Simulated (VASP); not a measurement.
# Ca8F15 (a cell with a defect) in VASP: further runs, part 2 of 2

VASP 6.6.1. The steps go on from the part before.

### Step 4. Single point, PBE

INCAR reads:

```
SYSTEM = Ca8F15
  PREC = Accurate
  ENCUT = 520
  EDIFF = 1E-6
  ISMEAR = -1
  SIGMA = 0.01
  LREAL = Auto
  LASPH = .TRUE.
  NELM = 80
  ALGO = Normal
  ISIF = 2
  LWAVE = .FALSE.
  LCHARG = .FALSE.
  GGA = PE
  NBANDS = 110
  NELECT = 184.0
```

KPOINTS reads:

```
Automatic mesh
0
Gamma
  1 1 1
  0.25 0.25 0.25
```

POSCAR reads:

```
Ca8F15
1.0
    0.0000000000      5.5104352100      5.5104352100
    5.5104352100      0.0000000000      5.5104352100
    5.5104352100      5.5104352100      0.0000000000
Ca F
8 15
Direct
   -0.0007442243     -0.0008331465      0.0132385188
    0.0011009112      0.0010854860      0.4918209536
    0.0021088171      0.4968258215      0.0025283847
   -0.0216136286      0.5205517152      0.5034839163
    0.4969280820      0.0020067380      0.0024774813
    0.5207419905     -0.0218013633      0.5033304801
    0.4978294627      0.4978182113     -0.0049043313
    0.4998071650      0.4997153392      0.5127077794
    0.1260591902      0.1256332710      0.1263243235
    0.2494560679      0.2493529908      0.4936151858
    0.3732865775      0.3728606583      0.8796277091
    0.1290601328      0.6222478569      0.1328594697
    0.3693498648      0.8767943576      0.3867717193
    0.1320893854      0.6194018929      0.6178662611
    0.3670869764      0.8793574038      0.8711827319
    0.6222633729      0.1292271795      0.1330281497
    0.8768252989      0.3695209040      0.3864217469
    0.6194285696      0.1322521674      0.6174820809
    0.8793686552      0.3672444957      0.8713934230
    0.6087834939      0.6093195677      0.1417238331
    0.8787702451      0.8788161580      0.3748020658
    0.6201161741      0.6201644461      0.6332675854
    0.8896152143      0.8901550990      0.8611813440
```

Command:

```bash
$ cat potpaw_PBE.64/Ca_sv/POTCAR potpaw_PBE.64/F/POTCAR > POTCAR
$ mpirun -np 1 vasp_std > vasp.out
```

Run time: 3.9 min. Hardware: 1 thread of Intel Xeon 6975P-C (Granite Rapids), shared host; peak memory 0.51 GiB.

The run converged. Its results:

* Free energy: -134.6908 eV
* Largest force: 0.044 eV/Å
* Band gap on the k mesh: 6.95 eV, indirect (least direct gap 6.97 eV)

Forces on the atoms (eV/Å):
```
Ca  -0.022 -0.025  0.004
Ca   0.017  0.016 -0.018
Ca   0.003 -0.015 -0.001
Ca   0.017 -0.041 -0.001
Ca  -0.016  0.005 -0.001
Ca  -0.028  0.012 -0.001
Ca   0.017  0.016  0.019
Ca  -0.022 -0.025 -0.007
F    0.015  0.007  0.034
F    0.009  0.007  0.001
F   -0.013 -0.022 -0.032
F    0.018  0.015  0.010
F   -0.012 -0.008 -0.009
F    0.022  0.008  0.019
F   -0.015  0.004 -0.015
F    0.011  0.016  0.009
F   -0.006 -0.007 -0.011
F    0.009  0.026  0.017
F    0.002 -0.016 -0.019
F    0.019  0.025  0.014
F   -0.016 -0.005  0.021
F   -0.001  0.011 -0.021
F   -0.009 -0.003 -0.009
```

Levels at points of the mesh, in eV from the valence-band top:
| k point | band 90 | band 91 | band 92 | band 93 | band 94 | band 95 |
| --- | --- | --- | --- | --- | --- | --- |
| (0.25, 0.25, 0.25) | -0.17 | -0.07 | 0.00 | 6.97 | 8.08 | 8.15 |

Caveat: the cell carries a net charge on a neutralising background, which shifts energy and pressure; the cell is charged against a uniform background, so pressure and absolute levels hang on convention. A hybrid or GW would open this gap; PBE tends to underestimate it.

### Step 5. Single point, PBE

INCAR reads:

```
SYSTEM = Ca8F15
PREC     = Accurate       ! precision mode
ENCUT    = 520            ! plane-wave cutoff, eV
EDIFF    = 1E-7           ! SCF threshold, eV
ISMEAR   = -1             ! smearing method
SIGMA    = 0.01           ! smearing width, eV
LREAL    = Auto         
LASPH    = .True.         ! aspherical terms in the spheres
NELM     = 100            ! most SCF steps
ALGO     = Normal         ! electronic algorithm
ISIF     = 2              ! what is computed and relaxed
LWAVE    = .False.        ! write WAVECAR
LCHARG   = .False.        ! write CHGCAR
GGA      = PE             ! functional
NELECT   = 184.0        
NBANDS   = 110            ! bands
```

KPOINTS is that of step 4.

POSCAR reads:

```
Ca8F15
1.0
    0.0000000000      5.5104352100      5.5104352100
    5.5104352100      0.0000000000      5.5104352100
    5.5104352100      5.5104352100      0.0000000000
Ca F
8 15
Direct
   -0.0029474079     -0.0029726327      0.0173288491
   -0.0022828505     -0.0022418374      0.4937278811
    0.0032805939      0.4981618321      0.0018632830
   -0.0169279733      0.5186756383      0.5024213868
    0.4982435861      0.0032848585      0.0017925989
    0.5191152588     -0.0173984443      0.5023595949
    0.4950192491      0.4950050942      0.0024601505
    0.4973325873      0.4972933889      0.5131416834
    0.1258279017      0.1255308290      0.1271170921
    0.3034024421      0.3036055114      0.4427159393
    0.3733871140      0.3730414063      0.8802781115
    0.1247312551      0.6260889328      0.1295934845
    0.3634692041      0.8841518527      0.3918482693
    0.1279813614      0.6235737957      0.6224805971
    0.3627321480      0.8851654750      0.8672046432
    0.6260431107      0.1248380525      0.1299342017
    0.8841136524      0.3635643871      0.3916189770
    0.6235394972      0.1281038562      0.6220684700
    0.8851201065      0.3627871346      0.8674280375
    0.6135540790      0.6138745618      0.1386727129
    0.8768869093      0.8766673259      0.3770274798
    0.6200411346      0.6201449377      0.6337431377
    0.8924130876      0.8931299094      0.8590200809
```

Potentials or basis: VASP PAW PBE potentials, release 64 (Ca_sv, F).

Command:

```bash
$ cat potpaw_PBE.64/Ca_sv/POTCAR potpaw_PBE.64/F/POTCAR > POTCAR
$ mpirun -np 1 vasp_std > vasp.out
```

OUTCAR:

```text
SYSTEM = Ca8F15
   PREC = Accurate
   ENCUT = 520
   EDIFF = 1E-7
   ISMEAR = -1
   LREAL = Auto
   LASPH = .True.
   NELM = 100
   ISIF = 2
   GGA = PE
   NELECT = 184.0

 ion  position               nearest neighbor table
   1  0.997  0.997  0.017-  21 2.29  15 2.33  19 2.34   9 2.34  23 2.35  12 2.36  16 2.36
   2  0.998  0.998  0.494-  21 2.28   9 2.33  23 2.34  13 2.34  17 2.34  18 2.38  14 2.38
   3  0.003  0.498  0.002-  11 2.35   9 2.37  12 2.40  14 2.41  19 2.47  17 2.48  20 2.48  23 2.52

   4  0.983  0.519  0.502-  10 2.17  21 2.28  22 2.31  17 2.33  19 2.33  14 2.36  12 2.38
[... 669 lines left out ...]
  in kB      -18.0398619    -18.0633318    -25.3351418     -3.4195737      0.7979473      0.7565849
  external PRESSURE =     -20.4794452 kB  Pullay stress =       0.0000000 kB

 VOLUME and BASIS-vectors are now :
 -----------------------------------------------------------------------------
  energy-cutoff  :      520.00
  volume of cell :      334.65
      direct lattice vectors                 reciprocal lattice vectors
     0.000000000  5.510435210  5.510435210    -0.090736935  0.090736935  0.090736935
     5.510435210  0.000000000  5.510435210     0.090736935 -0.090736935  0.090736935
     5.510435210  5.510435210  0.000000000     0.090736935  0.090736935 -0.090736935

 POSITION                                       TOTAL-FORCE (eV/Angst)
 -----------------------------------------------------------------------------------
      5.58954      5.58968     10.98825        -0.008871     -0.009076     -0.035429
      8.21874      8.21851     10.99594         0.005849      0.007139     -0.043512
      2.75536      0.02835      2.76317         0.003805     -0.011356     -0.018471
      5.62669      8.18572      8.27528        -0.003282     -0.007858     -0.031582
      0.02798      2.75542      2.76364        -0.012303      0.005346     -0.018847
      8.18278      5.62877      8.27511         0.021773     -0.029969     -0.023758
[... 15 lines left out ...]
      6.90947      6.90890      6.83396         0.002265      0.016248     -0.029026
      9.65511      9.65116      9.83912        -0.011644     -0.004449     -0.015841
 -----------------------------------------------------------------------------------
    total drift:                               -0.009641     -0.011489     -0.005560

  FREE ENERGIE OF THE ION-ELECTRON SYSTEM (eV)
  ---------------------------------------------------
  free  energy   TOTEN  =      -134.8357041276 eV

  energy  without entropy=     -134.8357041276  energy(sigma->0) =     -134.83570413
```

OSZICAR:

```text
N       E                     dE             d eps       ncg     rms          rms(c)
DAV:   1     0.224550527836E+04    0.22455E+04   -0.98605E+04   880   0.170E+03
DAV:   2     0.605928499985E+02   -0.21849E+04   -0.21384E+04  1064   0.507E+02
DAV:   3    -0.135978372510E+03   -0.19657E+03   -0.19602E+03  1032   0.161E+02
[... 12 lines left out ...]
DAV:  16    -0.134835705504E+03   -0.16503E-05   -0.80303E-06  1048   0.119E-02    0.568E-03
DAV:  17    -0.134835704483E+03    0.10209E-05   -0.55529E-06  1016   0.867E-03    0.238E-03
DAV:  18    -0.134835704217E+03    0.26588E-06   -0.71411E-07   912   0.338E-03    0.896E-04
DAV:  19    -0.134835704077E+03    0.13943E-06   -0.11298E-07   712   0.174E-03    0.434E-04
DAV:  20    -0.134835704128E+03   -0.50128E-07   -0.61047E-08   608   0.102E-03
   1 F= -.13483570E+03 E0= -.13483570E+03  d E =-.817757E-14
```

stdout:

```text
POSCAR found type information on POSCAR CaF
 POSCAR found :  2 types and      23 ions
 scaLAPACK will be used
 LDA part: xc-table for (Slater+PW92), standard interpolation
 POSCAR, INCAR and KPOINTS ok, starting setup
 FFT: planning ... GRIDC
 FFT: planning ... GRID_SOFT
 FFT: planning ... GRID
 WAVECAR not read
 entering main loop
 the old and the new charge density differ
 old charge density:   185.00000 new  184.00000
    0.222E+01
```

Wall time 4.3 min (1 thread of Intel Xeon 6975P-C (Granite Rapids), shared host); peak memory 0.51 GiB.

Results:

| Quantity | Value |
| --- | --- |
| Free energy | -134.8357 eV |
| Largest force | 0.379 eV/Å |
| Band gap on the k mesh | 6.92 eV, indirect (least direct gap 6.93 eV) |

Forces in eV/Å, atoms in the order of the input:
```
Ca  -0.009 -0.009 -0.035
Ca   0.006  0.007 -0.044
Ca   0.004 -0.011 -0.018
Ca  -0.003 -0.008 -0.032
Ca  -0.012  0.005 -0.019
Ca   0.022 -0.030 -0.024
Ca   0.028  0.026 -0.025
Ca  -0.029 -0.031 -0.033
F    0.014  0.006  0.004
F   -0.004  0.028  0.378
F   -0.013 -0.018 -0.043
F    0.017 -0.014  0.002
F    0.017 -0.018 -0.020
F    0.045  0.009  0.002
F   -0.009 -0.032 -0.017
F   -0.019  0.014  0.002
F   -0.015  0.021 -0.019
F    0.011  0.049  0.003
F   -0.035 -0.012 -0.017
F    0.016  0.018  0.023
F   -0.021 -0.013 -0.023
F    0.002  0.016 -0.029
F   -0.012 -0.004 -0.016
```

Levels at points of the mesh, in eV from the valence-band top:
| k point | band 90 | band 91 | band 92 | band 93 | band 94 | band 95 |
| --- | --- | --- | --- | --- | --- | --- |
| (0.25, 0.25, 0.25) | -0.12 | -0.04 | 0.00 | 6.93 | 8.13 | 8.18 |

Caveat: the cell carries a net charge on a neutralising background, which shifts energy and pressure; the cell is charged against a uniform background, so pressure and absolute levels hang on convention.

### Step 6. Single point, PBE

INCAR reads:

```
SYSTEM = Ca8F15
  PREC = Accurate
  ENCUT = 520
  EDIFF = 1E-6
  ISMEAR = -1
  SIGMA = 0.01
  LREAL = Auto
  LASPH = .True.
  NELM = 60
  ALGO = Normal
  ISIF = 2
  LWAVE = .False.
  LCHARG = .False.
  GGA = PE
  NELECT = 184.0
  NBANDS = 110
```

KPOINTS is that of step 5.

POSCAR reads:

```
Ca8F15
1.0
    0.0000000000      5.5104352100      5.5104352100
    5.5104352100      0.0000000000      5.5104352100
    5.5104352100      5.5104352100      0.0000000000
Ca F
8 15
Direct
   -0.0066188057     -0.0066188057      0.0212368888
   -0.0065577397     -0.0065577397      0.4990520522
    0.0051197408      0.4968057686      0.0024155987
   -0.0066187150      0.5156269681      0.4989910770
    0.4968057686      0.0051197408      0.0024155987
    0.5156269681     -0.0066187150      0.4989910770
    0.4968447855      0.4968447855      0.0024546156
    0.4968056779      0.4968056779      0.5107296235
    0.1232889915      0.1232889915      0.1300735736
    0.3548930212      0.3548930212      0.3987822951
    0.3740051233      0.3740051233      0.8796150967
    0.1232179445      0.6242839937      0.1298940052
    0.3547166286      0.8933602905      0.3989701205
    0.1232889915      0.6244637436      0.6288987835
    0.3548931120      0.8931723743      0.8605029039
    0.6242839937      0.1232179445      0.1298940052
    0.8933602905      0.3547166286      0.3989701205
    0.6244637436      0.1232889915      0.6288987835
    0.8931723743      0.3548931120      0.8605029039
    0.6237548159      0.6237548159      0.1293648274
    0.8740435767      0.8740435767      0.3796535882
    0.6242840845      0.6242840845      0.6288278272
    0.8933601998      0.8933601998      0.8603265113
```

Potentials or basis: VASP PAW PBE potentials, release 64 (Ca_sv, F).

Command:

```bash
$ cat potpaw_PBE.64/Ca_sv/POTCAR potpaw_PBE.64/F/POTCAR > POTCAR
$ mpirun -np 1 vasp_std > vasp.out
```

Run time: 1.9 min. Hardware: 1 thread of Intel Xeon 6975P-C (Granite Rapids), shared host; peak memory 0.48 GiB.

Results (log left out):

| Item | Value |
| --- | --- |
| Free energy | -135.0033 eV |
| Largest force | 0.038 eV/Å |
| Band gap on the k mesh | 6.86 eV, direct |

Forces in eV/Å, atoms in the order of the input:
```
Ca  -0.010 -0.010  0.009
Ca   0.013  0.013  0.013
Ca   0.023 -0.021 -0.021
Ca  -0.010  0.009 -0.010
Ca  -0.021  0.023 -0.021
Ca   0.009 -0.010 -0.010
Ca   0.022  0.022  0.022
Ca  -0.021 -0.021  0.023
F    0.006  0.006  0.028
F   -0.006 -0.006  0.004
F   -0.010 -0.010 -0.010
F   -0.009  0.008  0.008
F   -0.013 -0.009 -0.009
F    0.006  0.028  0.006
F   -0.006  0.004 -0.006
F    0.008 -0.009  0.008
F   -0.009 -0.013 -0.009
F    0.028  0.006  0.006
F    0.004 -0.006 -0.006
F    0.008  0.008  0.008
F   -0.010 -0.010 -0.010
F    0.008  0.008 -0.009
F   -0.009 -0.009 -0.013
```

Levels at points of the mesh, in eV from the valence-band top:
```csv
k point,band 88,band 89,band 90,band 91,band 92,band 93,band 94,band 95,band 96,band 97
"(0.25, 0.25, 0.25)",-0.14,-0.14,-0.03,0.00,0.00,6.86,8.21,8.24,8.24,8.32
```

Caveat: the cell carries a net charge on a neutralising background, which shifts energy and pressure; the cell is charged against a uniform background, so pressure and absolute levels hang on convention. PBE gaps usually lie below the measured ones, often by a third to a half.
